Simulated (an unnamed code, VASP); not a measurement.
# Ga14Ge17O55 (amorphous 29Ga2O3-71GeO2 (mol %)) in two plane-wave programs

One calculation is typed for both programs; each brings its own data sets. How far apart do they land? Of the first pair: The cell is taken from a series of runs on this material, whose earlier steps may have relaxed, scaled, displaced or heated it; both programs get it as it stands.

Main program and level: unnamed code; plane waves, with VASP 6.6.1 beside it; PBE.

### Step 1. The structure

The cell holds 86 atoms: 14 Ga, 17 Ge and 55 O. Its edges and angles: a = 10.611 Å, b = 10.651 Å, c = 10.531 Å, α = 89.6°, β = 86.3°, γ = 89.5°. As first built, before any earlier steps moved the atoms or strained the cell (in the runner's words): 86 atoms (14 Fe, 17 Ge, 55 O) placed at random at 3.93 g/cm^3, melted at 5000 K for 10 ps at fixed volume with the Morse and Coulomb pair potential with partial charges (Pedone, Malavasi, Menziani, Cormack and Segre, J. Phys. Chem. B 110, 11780 (2006)). Quenched from 5000 K to 300 K at 100 K/ps and fixed volume, held 5 ps, then minimised at fixed cell. Then Fe was replaced by Ga and the cell scaled by 1.006 (the potential has no terms for the new elements, so the cell is a start for a DFT relaxation).

### Step 2. The unnamed code: single point, PBE, pair 1

The unnamed code runs on its default PAW (the set named soft_2) files.

A single point takes one fixed geometry, so differences don't come from the geometry; what else differs is listed under the comparison.

Input file input.yaml:

```yaml
crystal:
  lattice:
    - [10.60583, 0.04279, 0.34217]
    - [0.04279, 10.65097, 0.03924]
    - [0.34217, 0.03924, 10.52572]
  atoms:
    - { symbol: Ga, position: [0.02822, 0.93836, 0.84793] }
    - { symbol: Ga, position: [0.07749, 0.19949, 0.54275] }
    - { symbol: Ga, position: [0.78507, 0.09008, 0.89608] }
    - { symbol: Ga, position: [0.97457, 0.15174, 0.1044] }
    - { symbol: Ga, position: [0.88073, 0.10492, 0.37949] }
    - { symbol: Ga, position: [0.10519, 0.32149, 0.25697] }
    - { symbol: Ga, position: [0.09186, 0.92829, 0.32657] }
    - { symbol: Ga, position: [0.06648, 0.23822, 0.83541] }
    - { symbol: Ga, position: [0.49252, 0.40631, 0.17779] }
    - { symbol: Ga, position: [0.57015, 0.74218, 0.2456] }
    - { symbol: Ga, position: [0.05199, 0.58428, 0.16348] }
    - { symbol: Ga, position: [0.83653, 0.80651, 0.36239] }
    - { symbol: Ga, position: [0.86693, 0.88879, 0.10738] }
    - { symbol: Ga, position: [0.28192, 0.488, 0.01366] }
    - { symbol: Ge, position: [0.15162, 0.8092, 0.0611] }
    - { symbol: Ge, position: [0.58791, 0.53039, 0.91871] }
    - { symbol: Ge, position: [0.37496, 0.5328, 0.71457] }
    - { symbol: Ge, position: [0.37584, 0.76201, 0.50399] }
    - { symbol: Ge, position: [0.6645, 0.15457, 0.19885] }
    - { symbol: Ge, position: [0.7559, 0.52356, 0.29165] }
    - { symbol: Ge, position: [0.67565, 0.81223, 0.87656] }
    - { symbol: Ge, position: [0.33683, 0.3394, 0.45351] }
    - { symbol: Ge, position: [0.34279, 0.0724, 0.58198] }
    - { symbol: Ge, position: [0.47548, 0.95362, 0.0624] }
    - { symbol: Ge, position: [0.77334, 0.33826, 0.54238] }
    - { symbol: Ge, position: [0.28112, 0.18345, 0.036] }
    - { symbol: Ge, position: [0.60636, 0.14254, 0.71604] }
    - { symbol: Ge, position: [0.81983, 0.89645, 0.64878] }
    - { symbol: Ge, position: [0.09782, 0.64205, 0.45036] }
    - { symbol: Ge, position: [0.97148, 0.48376, 0.69917] }
    - { symbol: Ge, position: [0.86376, 0.43918, 0.98526] }
    - { symbol: O, position: [0.02009, 0.78522, 0.41344] }
    - { symbol: O, position: [0.80589, 0.8996, 0.93617] }
    - { symbol: O, position: [0.92327, 0.95499, 0.26701] }
    - { symbol: O, position: [0.6322, 0.26782, 0.60564] }
    - { symbol: O, position: [0.79147, 0.10418, 0.08187] }
    - { symbol: O, position: [0.71182, 0.78043, 0.71455] }
    - { symbol: O, position: [0.6369, 0.18207, 0.87348] }
    - { symbol: O, position: [0.73304, 0.81723, 0.21702] }
    - { symbol: O, position: [0.79792, 0.92202, 0.48909] }
    - { symbol: O, position: [0.26386, 0.50858, 0.84181] }
    - { symbol: O, position: [0.16808, 0.3121, 0.42381] }
    - { symbol: O, position: [0.06021, 0.53155, 0.33365] }
    - { symbol: O, position: [0.99037, 0.74775, 0.1105] }
    - { symbol: O, position: [0.12938, 0.42838, 0.11255] }
    - { symbol: O, position: [0.38929, 0.42683, 0.32252] }
    - { symbol: O, position: [0.21046, 0.64915, 0.08387] }
    - { symbol: O, position: [0.94403, 0.24093, 0.25742] }
    - { symbol: O, position: [0.36648, 0.31919, 0.07327] }
    - { symbol: O, position: [0.00836, 0.99007, 0.0316] }
    - { symbol: O, position: [0.31667, 0.92062, 0.5195] }
    - { symbol: O, position: [0.16336, 0.84233, 0.89618] }
    - { symbol: O, position: [0.82032, 0.46151, 0.64104] }
    - { symbol: O, position: [0.4621, 0.52521, 0.04077] }
    - { symbol: O, position: [0.19305, 0.12506, 0.64751] }
    - { symbol: O, position: [0.73542, 0.38996, 0.39032] }
    - { symbol: O, position: [0.15446, 0.17224, 0.15673] }
    - { symbol: O, position: [0.25975, 0.67689, 0.42532] }
    - { symbol: O, position: [0.53115, 0.06444, 0.16898] }
    - { symbol: O, position: [0.74489, 0.03755, 0.71473] }
    - { symbol: O, position: [0.05098, 0.33407, 0.68931] }
    - { symbol: O, position: [0.94784, 0.29161, 0.97785] }
    - { symbol: O, position: [0.05252, 0.06408, 0.42978] }
    - { symbol: O, position: [0.87241, 0.50746, 0.14337] }
    - { symbol: O, position: [0.55238, 0.92036, 0.90843] }
    - { symbol: O, position: [0.66853, 0.66894, 0.95798] }
    - { symbol: O, position: [0.20389, 0.88884, 0.19589] }
    - { symbol: O, position: [0.71007, 0.41818, 0.93768] }
    - { symbol: O, position: [0.06326, 0.5946, 0.61143] }
    - { symbol: O, position: [0.52032, 0.75827, 0.41602] }
    - { symbol: O, position: [0.22083, 0.22621, 0.89125] }
    - { symbol: O, position: [0.95158, 0.52821, 0.86354] }
    - { symbol: O, position: [0.46065, 0.80618, 0.13434] }
    - { symbol: O, position: [0.97021, 0.86946, 0.70142] }
    - { symbol: O, position: [0.3428, 0.03182, 0.00653] }
    - { symbol: O, position: [0.38125, 0.69009, 0.65706] }
    - { symbol: O, position: [0.81645, 0.63619, 0.38902] }
    - { symbol: O, position: [0.63717, 0.31367, 0.1698] }
    - { symbol: O, position: [0.9572, 0.10305, 0.81845] }
    - { symbol: O, position: [0.34615, 0.41495, 0.60063] }
    - { symbol: O, position: [0.4634, 0.0661, 0.69221] }
    - { symbol: O, position: [0.89472, 0.21993, 0.52504] }
    - { symbol: O, position: [0.71157, 0.11786, 0.34941] }
    - { symbol: O, position: [0.39406, 0.18205, 0.45909] }
    - { symbol: O, position: [0.53272, 0.50994, 0.76721] }
    - { symbol: O, position: [0.61053, 0.5652, 0.22918] }
kpoints:
  mp_grid: { grid: [1, 1, 1] }
hamiltonian:
  xc: pbe
scf:
  occupations: { method: gaussian, width: 0.025 }
output:
  forces: true
  stress: true
  populations: true
  dos:
    method: { smearing: { sigma: 0.08 } }
    de: 0.1
    projected: { site_lists: { Ga: [Ga], Ge: [Ge], O: [O] } }
  eigenvalues: true
  write_density: true
  write_potential: true
  volumetric_format: npy
```

Run with:

```sh
$ dft run input.yaml --threads 4 --pin off --max-ram 8192MiB --backend cpu --events-out ev --progress --plain --runs-dir out
```

Numbers of over 12 decimals in the logs are rounded to 6 here.

Log:

```text
Engine: dft, x86_64-unknown-linux-gnu
Pseudopotentials: kind: paw
Pseudopotential: Ga, paw, valence charge 13, recommended cutoff 420 eV (normal), Ga.paw
Pseudopotential: Ge, paw, valence charge 14, recommended cutoff 420 eV (normal), Ge.paw
Pseudopotential: O, paw, valence charge 6, recommended cutoff 420 eV (normal), O.paw
Functional definition: PBE
  parameter kappa = 0.804
  parameter beta = 0.066725
  exchange = pbe_x(kappa = kappa, mu = beta*pi^2/3)
  correlation = pbe_c(beta = beta)
Crystal: 86 atoms, lattice volume = 1187.729 Å³
Basis set: ecut = 420 eV, 23221 PW (Γ), exchange–correlation on 144×144×144 points (8 copies of the dense FFT grid, shifted against one another)
Bands: 461, of which v1, the nominal top of the filled ones, is band 375 counted from 1 (374 counted from 0)
Symmetry: 1 space group operations
Space group: P1 (ITA 1), of the structure as read, at distance tolerance 1.1e-4 Å
k-points: 1
Non-local potential: Ga, projectors of the file, l = 0: 2, l = 1: 2, l = 2: 3, l = 3: 1
Non-local potential: Ge, projectors of the file, l = 0: 2, l = 1: 2, l = 2: 3, l = 3: 1
Non-local potential: O, projectors of the file, l = 0: 2, l = 1: 2, l = 2: 1
PAW form: soft (Blöchl's): semilocal exchange-correlation on the pseudo side does not see the compensation charge
PAW one-centre angular grid: Ga, 590 points (default); XC on 64 Gauss nodes
PAW one-centre angular grid: Ge, 590 points (default); XC on 64 Gauss nodes
PAW one-centre angular grid: O, 110 points (default); XC on 64 Gauss nodes
Initial density: superposition of atomic densities (neutral atoms: chi_scale 0, normalization atom), corrected by the library's trained network
Initial wavefunctions: pseudopotential atomic-orbital guess
Functional: x = pbe(κ = 0.804, μ = 0.219515), c = pbe(β = 0.066725)
SCF iter   1: F=—  HF=-157184.647864 eV  |F-HF|=—  |Δ(HF+E_count)|=         —  Δρ=2.45e-3  dr2=9.05e-2  ethr=1.77e-3  ⟨swp⟩=6.0  Hψ=1784  notcnv=0  defer=58
preconditioner: auto → Resta (q_TF=auto, 2.527 Å⁻¹)  ε∞=3.4  [insulator: Δε(μ)=2.082 eV  Ē_g=19.170 eV  σ=0.025 eV  W_gap=1.00  n_scr=332 (ndim 8)  ℏωp=29.5 eV  f_vac=0.191  D(μ)=0.00/eV (n_scr^D=0)  ε∞_Penn≈3.4]
SCF iter   2: F=—  HF=-157184.642256 eV  |F-HF|=—  |Δ(HF+E_count)|=   5.61e-3  Δρ=1.33e-3  dr2=1.77e-2  ethr=1.21e-5  ⟨swp⟩=2.0  Hψ=617  notcnv=0  defer=82
SCF iter   3: F=—  HF=-157184.643835 eV  |F-HF|=—  |Δ(HF+E_count)|=   1.58e-3  Δρ=5.52e-4  dr2=5.20e-3  ethr=2.36e-6  ⟨swp⟩=2.0  Hψ=653  notcnv=0  defer=82
SCF iter   4: F=—  HF=-157184.643995 eV  |F-HF|=—  |Δ(HF+E_count)|=   1.60e-4  Δρ=1.78e-4  dr2=4.25e-4  ethr=6.94e-7  ⟨swp⟩=2.0  Hψ=625  notcnv=0  defer=82
SCF iter   5: F=—  HF=-157184.644071 eV  |F-HF|=—  |Δ(HF+E_count)|=   7.64e-5  Δρ=1.20e-4  dr2=1.54e-4  ethr=5.67e-8  ⟨swp⟩=2.0  Hψ=660  notcnv=0  defer=82
SCF iter   6: F=—  HF=-157184.644080 eV  |F-HF|=—  |Δ(HF+E_count)|=   8.87e-6  Δρ=3.06e-5  dr2=1.12e-5  ethr=2.06e-8  ⟨swp⟩=2.0  Hψ=659  notcnv=0  defer=82
SCF iter   7: F=—  HF=-157184.645620 eV  |F-HF|=—  |Δ(HF+E_count)|=   1.54e-3  Δρ=1.58e-5  dr2=2.95e-6  ethr=1.49e-9  ⟨swp⟩=2.0  Hψ=735  notcnv=0  defer=82
SCF iter   8: F=—  HF=-157184.645622 eV  |F-HF|=—  |Δ(HF+E_count)|=   1.33e-6  Δρ=6.71e-6  dr2=5.14e-7  ethr=3.93e-10  ⟨swp⟩=2.0  Hψ=783  notcnv=0  defer=82
SCF iter   9: F=-157184.645622 eV  HF=-157184.645622 eV  |F-HF|=2.31e-8  |Δ(HF+E_count)|=   1.89e-7  Δρ=2.53e-6  dr2=7.49e-8  ethr=1.33e-11  ⟨swp⟩=15.0  Hψ=3518  notcnv=0
SCF 1 converged in 9 iterations: F = -157184.645622 eV  dr2 = 7.49e-8
  greatest PAW one-centre occupation: 0.999 electrons in one spin orbital (limit 2), on the Ge atom at site 27 (counted from 0), in its partial waves of l = 2
SCF converged after 9 iterations
Free energy (F): -157184.645622 eV
Harris-Foulkes:  -157184.645622 eV  (|F-HF|=2.31e-8)
Internal energy: -157184.645622 eV  (E = F + TS)
E sigma→0 (E₀):  -157184.645622 eV
Fermi energy:    5.422683 eV
--- Per-component energies (eV) ---
  E_band       = -5429.324796
  E_kinetic    = 13124.324883
  E_local      = -109232.985518  (includes V_loc(G=0)·N_el)
  E_nonlocal   = 15933.049124
  E_hartree    = 47594.442268
  E_xc         = -6240.438103
  E_vxc        = -7007.220547  (∫ρ·V_xc dr)
  E_paw        = -71115.313168  (= ΣΔE_a)
  E_vpaw       = -13435.515421  (= ΣTr[D̂ρ^β])
  E_aug_tail   = 0.137033  (compensation charges beyond the density's cutoff)
  E_ewald      = -47247.862140
  E_smearing   = -0.000000  (= −TS)
  E_closure    = 0.000000  (closes the sum)
  Σ components = -157184.645622   (vs F -157184.645622, Δ=0.00e0)
--- Forces (eV/Å), atoms counted from 1 ---
  atom   1  Ga    -0.00218717    -0.00833905     0.00160738
  atom   2  Ga    -0.00129632    -0.00249805    -0.00061104
  atom   3  Ga     0.00737638     0.00888731     0.01185740
  atom   4  Ga    -0.00903706    -0.00112757    -0.00104885
[...]
atom  50  O     -0.00211731     0.00140946    -0.00102504
  atom  51  O      0.00206616    -0.00261301    -0.00096018
  atom  52  O      0.00090407     0.00026212     0.00147729
  atom  53  O      0.00398229    -0.00061571    -0.00164123
  atom  54  O     -0.00349278    -0.00485474    -0.00097443
  atom  55  O     -0.00032663     0.00113407     0.00471071
  atom  56  O      0.00125224     0.00111445    -0.00302461
  atom  57  O      0.00411779     0.00126676    -0.00189404
  atom  58  O     -0.00120743     0.00461233     0.00827756
  atom  59  O     -0.00102729    -0.00296611    -0.00260267
  atom  60  O      0.00638821    -0.00692852     0.00397785
  atom  61  O      0.00437305    -0.00193829     0.00514148
  atom  62  O     -0.00815643    -0.00702369    -0.00393878
  atom  63  O     -0.00450974    -0.00309483    -0.00222017
  atom  64  O      0.00345894    -0.00688523    -0.01245757
  atom  65  O      0.00125869     0.00065501    -0.00527369
  atom  66  O      0.00063676     0.00400676     0.00027592
  atom  67  O      0.00326420    -0.00063100    -0.00649991
  atom  68  O      0.00060745     0.00198329     0.00132036
  atom  69  O     -0.00342226    -0.00074951    -0.00170456
[...]
atom  79  O      0.00754998    -0.00230736    -0.00015641
  atom  80  O      0.00321457     0.00505246    -0.00750061
  atom  81  O      0.00305786     0.00142993     0.00123175
  atom  82  O      0.00113005    -0.00091616    -0.00075295
  atom  83  O     -0.00130964     0.00408799    -0.00030247
  atom  84  O     -0.00219927    -0.00220259     0.00599563
  atom  85  O     -0.00665466    -0.00356929     0.00100645
  atom  86  O     -0.00100433     0.00362887    -0.00544366
  max |Σ_I F_I| component: 1.02e-4 eV/Å
--- Stress (GPa, compression-positive) ---
        0.012674       0.001538       0.002866
        0.001538       0.002878       0.001050
        0.002866       0.001050       0.007641
  P = ⅓ Tr σ = 0.0077 GPa (0.077 kbar)
--- Band table (eV) ---
  k-point 0: bands = [... 371 lower, 4.2069, 4.2762, 4.3653, 4.3945, 6.4509, 8.0527, 8.2942, 8.3595, ... 82 higher]
--- Löwdin populations: 86 sites ---
  site symbol       q [e]
     0     Ga     11.9229
     1     Ga     11.9471
     2     Ga     11.9743
     3     Ga     11.9914
     4     Ga     11.9770
     5     Ga     11.9424
     6     Ga     11.9220
     7     Ga     11.9539
     8     Ga     11.9451
     9     Ga     11.9179
    10     Ga     11.9764
    11     Ga     11.9392
    12     Ga     11.9875
    13     Ga     11.9317
    14     Ge     12.4676
    15     Ge     12.4159
    16     Ge     12.4116
    17     Ge     12.4058
    18     Ge     12.4312
    19     Ge     12.4381
    20     Ge     12.4391
    21     Ge     12.4267
    22     Ge     12.4089
    23     Ge     12.4330
[...]
78      O      6.6568
    79      O      6.7429
    80      O      6.7038
    81      O      6.6799
    82      O      6.6942
    83      O      6.7213
    84      O      6.7112
    85      O      6.6756
  spilling = 0.004456 (of n_electrons = 750.000000)
```

Wall time 20 s (4 threads of Intel Xeon Platinum 8259CL at 2.50GHz (Skylake/Cascade Lake), shared host); peak memory 1.9 GiB.

### Step 3. VASP: single point, PBE, pair 1

The same cell, functional, mesh and smearing now go to VASP, with its own data sets.

Lines of VASP's logs that name or quote its potential files are left out.

Input file INCAR:

```
SYSTEM = Ga14Ge17O55
PREC = Accurate
ENCUT = 600
EDIFF = 1E-06
NELM = 120
ISMEAR = 0
SIGMA = 0.025
LREAL = Auto
ALGO = Normal
GGA = PE
NBANDS = 440
LORBIT = 11
LWAVE = .FALSE.
LCHARG = .FALSE.
ISIF = 2
LASPH = .TRUE.
GGA_COMPAT = .FALSE.
EFERMI = MIDGAP
NCORE = 2
```

Input file POSCAR:

```
Ga14Ge17O55
1.0
   10.6058300000      0.0427900000      0.3421700000
    0.0427900000     10.6509700000      0.0392400000
    0.3421700000      0.0392400000     10.5257200000
Ga Ge O
14 17 55
Direct
    0.0282200000      0.9383600000      0.8479300000
    0.0774900000      0.1994900000      0.5427500000
    0.7850700000      0.0900800000      0.8960800000
    0.9745700000      0.1517400000      0.1044000000
    0.8807300000      0.1049200000      0.3794900000
    0.1051900000      0.3214900000      0.2569700000
    0.0918600000      0.9282900000      0.3265700000
    0.0664800000      0.2382200000      0.8354100000
    0.4925200000      0.4063100000      0.1777900000
    0.5701500000      0.7421800000      0.2456000000
    0.0519900000      0.5842800000      0.1634800000
    0.8365300000      0.8065100000      0.3623900000
    0.8669300000      0.8887900000      0.1073800000
    0.2819200000      0.4880000000      0.0136600000
    0.1516200000      0.8092000000      0.0611000000
    0.5879100000      0.5303900000      0.9187100000
    0.3749600000      0.5328000000      0.7145700000
    0.3758400000      0.7620100000      0.5039900000
    0.6645000000      0.1545700000      0.1988500000
    0.7559000000      0.5235600000      0.2916500000
    0.6756500000      0.8122300000      0.8765600000
    0.3368300000      0.3394000000      0.4535100000
    0.3427900000      0.0724000000      0.5819800000
    0.4754800000      0.9536200000      0.0624000000
    0.7733400000      0.3382600000      0.5423800000
    0.2811200000      0.1834500000      0.0360000000
    0.6063600000      0.1425400000      0.7160400000
    0.8198300000      0.8964500000      0.6487800000
    0.0978200000      0.6420500000      0.4503600000
    0.9714800000      0.4837600000      0.6991700000
    0.8637600000      0.4391800000      0.9852600000
    0.0200900000      0.7852200000      0.4134400000
    0.8058900000      0.8996000000      0.9361700000
    0.9232700000      0.9549900000      0.2670100000
    0.6322000000      0.2678200000      0.6056400000
    0.7914700000      0.1041800000      0.0818700000
    0.7118200000      0.7804300000      0.7145500000
    0.6369000000      0.1820700000      0.8734800000
    0.7330400000      0.8172300000      0.2170200000
    0.7979200000      0.9220200000      0.4890900000
    0.2638600000      0.5085800000      0.8418100000
    0.1680800000      0.3121000000      0.4238100000
    0.0602100000      0.5315500000      0.3336500000
    0.9903700000      0.7477500000      0.1105000000
    0.1293800000      0.4283800000      0.1125500000
    0.3892900000      0.4268300000      0.3225200000
    0.2104600000      0.6491500000      0.0838700000
    0.9440300000      0.2409300000      0.2574200000
    0.3664800000      0.3191900000      0.0732700000
    0.0083600000      0.9900700000      0.0316000000
    0.3166700000      0.9206200000      0.5195000000
    0.1633600000      0.8423300000      0.8961800000
    0.8203200000      0.4615100000      0.6410400000
    0.4621000000      0.5252100000      0.0407700000
    0.1930500000      0.1250600000      0.6475100000
    0.7354200000      0.3899600000      0.3903200000
    0.1544600000      0.1722400000      0.1567300000
    0.2597500000      0.6768900000      0.4253200000
    0.5311500000      0.0644400000      0.1689800000
    0.7448900000      0.0375500000      0.7147300000
    0.0509800000      0.3340700000      0.6893100000
    0.9478400000      0.2916100000      0.9778500000
    0.0525200000      0.0640800000      0.4297800000
    0.8724100000      0.5074600000      0.1433700000
    0.5523800000      0.9203600000      0.9084300000
    0.6685300000      0.6689400000      0.9579800000
    0.2038900000      0.8888400000      0.1958900000
    0.7100700000      0.4181800000      0.9376800000
    0.0632600000      0.5946000000      0.6114300000
    0.5203200000      0.7582700000      0.4160200000
    0.2208300000      0.2262100000      0.8912500000
    0.9515800000      0.5282100000      0.8635400000
    0.4606500000      0.8061800000      0.1343400000
    0.9702100000      0.8694600000      0.7014200000
    0.3428000000      0.0318200000      0.0065300000
    0.3812500000      0.6900900000      0.6570600000
    0.8164500000      0.6361900000      0.3890200000
    0.6371700000      0.3136700000      0.1698000000
    0.9572000000      0.1030500000      0.8184500000
    0.3461500000      0.4149500000      0.6006300000
    0.4634000000      0.0661000000      0.6922100000
    0.8947200000      0.2199300000      0.5250400000
    0.7115700000      0.1178600000      0.3494100000
    0.3940600000      0.1820500000      0.4590900000
    0.5327200000      0.5099400000      0.7672100000
    0.6105300000      0.5652000000      0.2291800000
```

Input file KPOINTS:

```
Automatic mesh
0
Gamma
1 1 1
0 0 0
```

PAW data sets: Ga_d, Ge_d and O (PBE family, release 64).

Run with:

```sh
$ mpirun -np 8 vasp_gam
```

Log:

```text
[banner, memory and clock lines left out]
running    8 mpi-ranks, on    1 nodes
[...]
LDA part: xc-table for (Slater+PW92), standard interpolation
 POSCAR, INCAR and KPOINTS ok, starting setup
[...]
entering main loop
       N       E                     dE             d eps       ncg     rms          rms(c)
DAV:   1     0.251744291176E+05    0.25174E+05   -0.26959E+05  1032   0.462E+03
DAV:   2     0.623597321147E+04   -0.18938E+05   -0.17544E+05   880   0.135E+03
DAV:   3     0.519774376380E+03   -0.57162E+04   -0.53951E+04  1064   0.441E+02
DAV:   4    -0.504272270803E+03   -0.10240E+04   -0.99320E+03  1040   0.196E+02
[...]
DAV:  18    -0.525846877092E+03   -0.52291E-05   -0.88318E-05  1248   0.418E-02    0.696E-03
DAV:  19    -0.525846880526E+03   -0.34335E-05   -0.39671E-05  1168   0.187E-02    0.483E-03
DAV:  20    -0.525846879862E+03    0.66422E-06   -0.51438E-06   752   0.973E-03
   1 F= -.52584688E+03 E0= -.52584688E+03  d E =0.000000E+00
```

Parts of OUTCAR (step 3):

```text
  FREE ENERGIE OF THE ION-ELECTRON SYSTEM (eV)
  ---------------------------------------------------
  free  energy   TOTEN  =      -525.8468798617 eV

  energy  without entropy=     -525.8468798617  energy(sigma->0) =     -525.84687986
```

The run ends at a pressure of -0.14 GPa, with forces up to 0.065 eV/Å.

[end of part 1 of 3]

[Lines on the potential files, build, host, timing and source positions are cut from VASP's logs without a mark.]

[Logs are printed without paths, hosts, clocks, repeated set-up lines and the standing remarks that a program may print on its own settings, such as how far it seeks lower states.]

[Hosts, paths, dates, database ids (printed as entryN), source tags and the programs' standing remarks are cut or masked in the printed files.]

[VASP runs that did not converge can be left out without a line of their own.]
